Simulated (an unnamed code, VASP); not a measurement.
**PrBi in two plane-wave programs**

One calculation is typed for both programs; each brings its own data sets and cutoff. How far apart do they land? The cell comes out of the VASP series on this material, whose earlier steps may have relaxed, scaled or displaced it; both programs get it as it stands.

Method: plane waves, with VASP 6.6.1 beside it; relaxation of cell and atoms at PBE, in the unnamed code.

In doubt: a part-filled 4f shell, where there is one, can sit in one of many states, so energies may not be the lowest and differences between runs may mislead; derivatives with an open 4f shell can jump between states, which bears on forces and vibrations.

## (1) The structure

The structure is cubic, space group Fm-3m (No. 225). The conventional cell has a = 6.519 Å, b = 6.519 Å, c = 6.519 Å, α = 90.00°, β = 90.00°, γ = 90.00°. Bi has 6 Pr at 3.26 Å nearest. Nearest to Pr lie 6 Bi at 3.26 Å. Farther neighbours are not listed.

## (2) VASP: relaxation of cell and atoms, PBE

The relaxed volume is the usual yardstick between codes: its relative difference is about their pressure difference at one cell divided by the bulk modulus.

Lines of VASP's logs that name or quote its potential files are left out.

Input file INCAR:

```
SYSTEM = PrBi
PREC = Accurate
ENCUT = 450
EDIFF = 1E-06
NELM = 150
ISMEAR = 1
SIGMA = 0.15
LREAL = .FALSE.
ALGO = Normal
GGA = PE
NBANDS = 21
ISPIN = 2
MAGMOM = 0 2
LMAXMIX = 6
AMIX = 0.2
BMIX = 1E-04
AMIX_MAG = 0.8
BMIX_MAG = 1E-04
LORBIT = 11
LWAVE = .FALSE.
LCHARG = .FALSE.
KPAR = 2
IBRION = 2
NSW = 50
ISIF = 3
EDIFFG = -0.01
```

Input file POSCAR:

```
PrBi
1.0
    0.0000000000      3.2597329537      3.2597329537
    3.2597329537      0.0000000000      3.2597329537
    3.2597329537      3.2597329537      0.0000000000
Bi Pr
1 1
Direct
    0.5000000000      0.5000000000      0.5000000000
    0.0000000000      0.0000000000      0.0000000000
```

Input file KPOINTS:

```
Automatic mesh
0
Gamma
12 12 12
0 0 0
```

PAW data sets: Bi_d and Pr (PBE family, release 64).

Launch:

```
$ mpirun -np 2 vasp_std
```

Numbers of over 12 decimals in the logs are rounded to 6 here.

What it wrote:

```text
[banner, memory and clock lines left out]
running    2 mpi-ranks, on    1 nodes
 distrk:  each k-point on    1 cores,    2 groups
 distr:  one band on    1 cores,    1 groups

 POSCAR found type information on POSCAR BiPr
 POSCAR found :  2 types and       2 ions
 LDA part: xc-table for (Slater+PW92), standard interpolation
 POSCAR, INCAR and KPOINTS ok, starting setup
 FFT: planning ... GRIDC
 FFT: planning ... GRID_SOFT
 FFT: planning ... GRID
 WAVECAR not read
 entering main loop
       N       E                     dE             d eps       ncg     rms          rms(c)
DAV:   1     0.282078872642E+03    0.28208E+03   -0.11651E+04  6536   0.222E+03
DAV:   2     0.241870686985E+02   -0.25789E+03   -0.25062E+03  7822   0.425E+02
DAV:   3    -0.105017497124E+02   -0.34689E+02   -0.33510E+02  9259   0.180E+02
DAV:   4    -0.123186000826E+02   -0.18169E+01   -0.17458E+01 10640   0.389E+01
DAV:   5    -0.124403917037E+02   -0.12179E+00   -0.11751E+00 10566   0.684E+00    0.277E+01
DAV:   6    -0.156365776408E+02   -0.31962E+01   -0.65260E+01  8765   0.492E+01    0.594E+01
DAV:   7    -0.110808046029E+02    0.45558E+01   -0.30941E+01 10120   0.508E+01    0.242E+01
DAV:   8    -0.111222242448E+02   -0.41420E-01   -0.65928E-01  9882   0.480E+00    0.192E+01
DAV:   9    -0.110203706111E+02    0.10185E+00   -0.31810E-01 10908   0.498E+00    0.121E+01
DAV:  10    -0.110726030781E+02   -0.52232E-01   -0.16826E-01 11120   0.267E+00    0.810E+00
DAV:  11    -0.110061967334E+02    0.66406E-01   -0.30092E-02  8403   0.179E+00    0.853E+00
DAV:  12    -0.110608021850E+02   -0.54605E-01   -0.41124E-02 10103   0.280E+00    0.564E+00
DAV:  13    -0.111050013168E+02   -0.44199E-01   -0.22665E-02 11567   0.200E+00    0.262E+00
DAV:  14    -0.111168095168E+02   -0.11808E-01   -0.60262E-03 10600   0.778E-01    0.948E-01
DAV:  15    -0.111133135308E+02    0.34960E-02   -0.67091E-03  9694   0.983E-01    0.896E-01
DAV:  16    -0.111172808804E+02   -0.39673E-02   -0.11413E-03  9905   0.455E-01    0.306E-01
DAV:  17    -0.111177457881E+02   -0.46491E-03   -0.17806E-04 11246   0.167E-01    0.116E-01
DAV:  18    -0.111178133638E+02   -0.67576E-04   -0.35386E-05 10774   0.834E-02    0.528E-02
DAV:  19    -0.111178515910E+02   -0.38227E-04   -0.10552E-05 10301   0.441E-02    0.895E-03
DAV:  20    -0.111178548787E+02   -0.32877E-05   -0.97464E-07  5139   0.103E-02    0.456E-03
DAV:  21    -0.111178574739E+02   -0.25952E-05   -0.11743E-06  5156   0.138E-02    0.435E-03
DAV:  22    -0.111178578324E+02   -0.35855E-06   -0.28070E-07  4231   0.109E-02
   1 F= -.11117858E+02 E0= -.11109930E+02  d E =-.111179E+02  mag=     2.0375
 curvature:   0.00 expect dE= 0.000E+00 dE for cont linesearch  0.000E+00
 trial: gam= 0.00000 g(F)=  0.281E-63 g(S)=  0.403E-02 ort = 0.000E+00 (trialstep = 0.100E+01)
 search vector abs. value=  0.403E-02
 bond charge predicted
       N       E                     dE             d eps       ncg     rms          rms(c)
DAV:   1    -0.113488463554E+02   -0.23099E+00   -0.28145E+00  7053   0.259E+01    0.723E+00
DAV:   2    -0.113696306221E+02   -0.20784E-01   -0.22386E+00  8831   0.231E+01    0.693E+00
DAV:   3    -0.111522762681E+02    0.21735E+00   -0.44219E-01  9865   0.817E+00    0.250E+00
DAV:   4    -0.111329029857E+02    0.19373E-01   -0.31472E-01 10128   0.651E+00    0.146E+00
DAV:   5    -0.111217837318E+02    0.11119E-01   -0.21648E-02 10342   0.213E+00    0.961E-01
DAV:   6    -0.111206719054E+02    0.11118E-02   -0.15539E-03 10130   0.327E-01    0.628E-01
DAV:   7    -0.111188446948E+02    0.18272E-02   -0.45809E-03 10961   0.825E-01    0.125E-01
DAV:   8    -0.111189039882E+02   -0.59293E-04   -0.41868E-04 10423   0.108E-01    0.709E-02
DAV:   9    -0.111189166707E+02   -0.12682E-04   -0.61325E-05 10330   0.791E-02    0.271E-02
DAV:  10    -0.111189282984E+02   -0.11628E-04   -0.36681E-05 11234   0.436E-02    0.651E-02
DAV:  11    -0.111189269433E+02    0.13551E-05   -0.25152E-05 10283   0.581E-02    0.400E-02
DAV:  12    -0.111189268309E+02    0.11232E-06   -0.42005E-06  8004   0.203E-02
   2 F= -.11118927E+02 E0= -.11110445E+02  d E =-.106900E-02  mag=     2.0409
 trial-energy change:   -0.001069  1 .order   -0.001324   -0.004026    0.001377
 step:   0.6838(harm=  0.7451)  dis= 0.00000  next Energy=   -11.119153 (dE=-0.129E-02)
 bond charge predicted
       N       E                     dE             d eps       ncg     rms          rms(c)
DAV:   1    -0.111374953486E+02   -0.18568E-01   -0.26495E-01  7321   0.803E+00    0.134E+00
DAV:   2    -0.111241386261E+02    0.13357E-01   -0.78569E-02  8936   0.394E+00    0.910E-01
DAV:   3    -0.111207099535E+02    0.34287E-02   -0.11484E-02  9743   0.159E+00    0.353E-01
DAV:   4    -0.111193234527E+02    0.13865E-02   -0.51771E-03  7941   0.775E-01    0.985E-02
DAV:   5    -0.111192341850E+02    0.89268E-04   -0.72258E-04 10184   0.271E-01    0.510E-02
DAV:   6    -0.111191874947E+02    0.46690E-04   -0.99444E-05 10410   0.797E-02    0.309E-02
DAV:   7    -0.111191795279E+02    0.79668E-05   -0.17443E-05  9250   0.600E-02    0.249E-02
DAV:   8    -0.111191785895E+02    0.93843E-06   -0.13879E-05  9050   0.384E-02    0.126E-02
DAV:   9    -0.111191799086E+02   -0.13191E-05   -0.19109E-06  4988   0.156E-02    0.122E-02
DAV:  10    -0.111191821715E+02   -0.22630E-05   -0.73730E-06  9980   0.243E-02    0.473E-03
DAV:  11    -0.111191823116E+02   -0.14004E-06   -0.40013E-07  3631   0.885E-03
   3 F= -.11119182E+02 E0= -.11110869E+02  d E =-.132448E-02  mag=     2.0402
 curvature:  -0.35 expect dE=-0.408E-06 dE for cont linesearch -0.408E-06
 trial: gam= 0.00000 g(F)=  0.204E-59 g(S)=  0.116E-05 ort =-0.684E-04 (trialstep = 0.937E+00)
 search vector abs. value=  0.116E-05
 reached required accuracy - stopping structural energy minimisation
```

OUTCAR, selected parts (step 2):

```text
ion  position               nearest neighbor table
   1  0.500  0.500  0.500-   2 3.26   2 3.26   2 3.26   2 3.26   2 3.26   2 3.26
   2  0.000  0.000  0.000-   1 3.26   1 3.26   1 3.26   1 3.26   1 3.26   1 3.26

  LATTYP: Found a face centered cubic cell.
 ALAT       =     6.5194659074

 Subroutine GETGRP returns: Found 48 space group operations
 (whereof 48 operations were pure point group operations)

The static configuration has the point symmetry O_h .

 Found     72 irreducible k-points:

   k-points           NKPTS =     72   k-points in BZ     NKDIM =     72   number of bands    NBANDS=     21

   dimension x,y,z NGX =    32 NGY =   32 NGZ =   32
   dimension x,y,z NGXF=    64 NGYF=   64 NGZF=   64

   ENCUT  =  450.0 eV  33.07 Ry    5.75 a.u.   7.97  7.97  7.97*2*pi/ulx,y,z

   NELECT =      28.0000    total number of electrons

 k-points in reciprocal lattice and weights: Automatic mesh
   0.00000000  0.00000000  0.00000000       0.001
   0.08333333  0.00000000  0.00000000       0.005
   0.16666667  0.00000000  0.00000000       0.005
   0.25000000  0.00000000  0.00000000       0.005
   0.33333333  0.00000000  0.00000000       0.005
   0.41666667  0.00000000  0.00000000       0.005
   0.50000000  0.00000000  0.00000000       0.002
   0.08333333  0.08333333  0.00000000       0.003
   0.16666667  0.08333333  0.00000000       0.014
[...]
-0.33333333  0.50000000  0.16666667       0.007
  -0.25000000  0.50000000  0.25000000       0.003

 average (electrostatic) potential at core
       1-104.0370       2 -73.9699

 E-fermi :   5.7015

 spin component 1
 k-point     1 :       0.0000    0.0000    0.0000
  band No.  band energies     occupation
    ...
     12       5.4395      1.01658
     13       5.4395      1.01658
     14       5.6978      0.52094
     15       5.6978      0.52094
     16       5.6978      0.52089
     17       6.1018     -0.00053
     18       7.0859     -0.00000
     19       7.0859     -0.00000
     20       7.0859     -0.00000
     21       7.5719     -0.00000

 k-point     2 :       0.0833    0.0000    0.0000
  band No.  band energies     occupation
    ...
     12       5.3753      1.00437
     13       5.3753      1.00437
     14       5.6882      0.57445
     15       5.6883      0.57441
     16       5.6981      0.51889
     17       6.0958     -0.00064
     18       6.6464     -0.00000
     19       6.8563     -0.00000
     20       6.8563     -0.00000
     21       7.3105     -0.00000

 k-point     3 :       0.1667    0.0000    0.0000
  band No.  band energies     occupation
    ...
     12       5.1662      1.00000
     13       5.1662      1.00000
     14       5.6655      0.69683
     15       5.6655      0.69679
     16       5.6991      0.51345
     17       6.0681     -0.00148
     18       6.2934     -0.00000
     19       6.4289     -0.00000
     20       6.4289     -0.00000
     21       7.5061     -0.00000

 k-point     4 :       0.2500    0.0000    0.0000
  band No.  band energies     occupation
    ...
     12       4.8484      1.00000
     13       4.8485      1.00000
     14       5.6409      0.81297
     15       5.6409      0.81293
     16       5.7004      0.50632
     17       6.0218     -0.00503
     18       6.2035     -0.00001
     19       6.2035     -0.00001
     20       6.2142     -0.00001
     21       7.8386     -0.00000

 k-point     5 :       0.3333    0.0000    0.0000
  band No.  band energies     occupation
    ...
     11       3.0646      1.00000
     12       4.5433      1.00000
     13       4.5433      1.00000
     14       5.6211      0.88925
     15       5.6211      0.88923
     16       5.7016      0.49915
     17       5.9953     -0.00912
     18       6.1067     -0.00045
     19       6.1067     -0.00045
     20       6.2088     -0.00001
    ...

 k-point     6 :       0.4167    0.0000    0.0000
  band No.  band energies     occupation
    ...
     11       2.5924      1.00000
     12       4.3372      1.00000
     13       4.3372      1.00000
     14       5.6090      0.92738
     15       5.6090      0.92736
     16       5.7027      0.49312
     17       5.9872     -0.01075
     18       6.0670     -0.00153
     19       6.0670     -0.00153
     20       6.2165     -0.00001
    ...

  Total       -0.0040075     -0.0040075     -0.0040075      0.0000000     -0.0000000      0.0000000
  in kB       -0.0916108     -0.0916108     -0.0916108      0.0000000     -0.0000000      0.0000000
  external PRESSURE =      -0.0916108 kB  Pullay stress =       0.0000000 kB

  energy-cutoff  :      450.00
  volume of cell :       70.09
      direct lattice vectors                 reciprocal lattice vectors
    -0.000000000  3.272414800  3.272414800    -0.152792366  0.152792366  0.152792366
     3.272414800  0.000000000  3.272414800     0.152792366 -0.152792366  0.152792366
     3.272414800  3.272414800  0.000000000     0.152792366  0.152792366 -0.152792366

 POSITION                                       TOTAL-FORCE (eV/Angst)
 -----------------------------------------------------------------------------------
      3.27241      3.27241      3.27241         0.000000     -0.000000      0.000000
      0.00000      0.00000      0.00000        -0.000000      0.000000     -0.000000
 -----------------------------------------------------------------------------------
    total drift:                                0.000000     -0.000000      0.000000

  FREE ENERGIE OF THE ION-ELECTRON SYSTEM (eV)
  ---------------------------------------------------
  free  energy   TOTEN  =       -11.1191823116 eV

  energy  without entropy=      -11.0942426505  energy(sigma->0) =      -11.11086909

 reached required accuracy - stopping structural energy minimisation

 total charge
# of ion       s       p       d       f       tot
--------------------------------------------------
    1        1.439   1.710   9.878   0.000  13.028
    2        1.956   5.360   0.467   2.168   9.950
--------------------------------------------------
tot          3.395   7.070  10.345   2.168  22.978

 magnetization (x)
# of ion       s       p       d       f       tot
--------------------------------------------------
    1       -0.004  -0.074   0.002   0.000  -0.075
    2       -0.019  -0.047   0.018   2.028   1.981
--------------------------------------------------
tot         -0.022  -0.121   0.020   2.028   1.905

[... 6 further parts left out ...]
```

The cell holds one magnetic atom, so no antiferromagnetic order fits into it. Without U or exact exchange the f electrons of Pr come out too delocalised, which can shrink the cell and pin f bands at the Fermi level. LASPH is off, so gradient terms of the non-spherical density inside the spheres are left out; for open d or f shells this can shift gaps and moments. The run keeps the 48 symmetry operations of its start, so it cannot find a distortion of lower symmetry.

(Continued in part 2 of 2.)

[Lines on the potential files, build, host, timing and source positions are cut from VASP's logs without a mark.]

[Logs are printed without paths, hosts, clocks, repeated set-up lines and the standing remarks that a program may print on its own settings, such as how far it seeks lower states.]

[Hosts, paths, dates, database ids (printed as entryN), source tags and the programs' standing remarks are cut or masked in the printed files.]
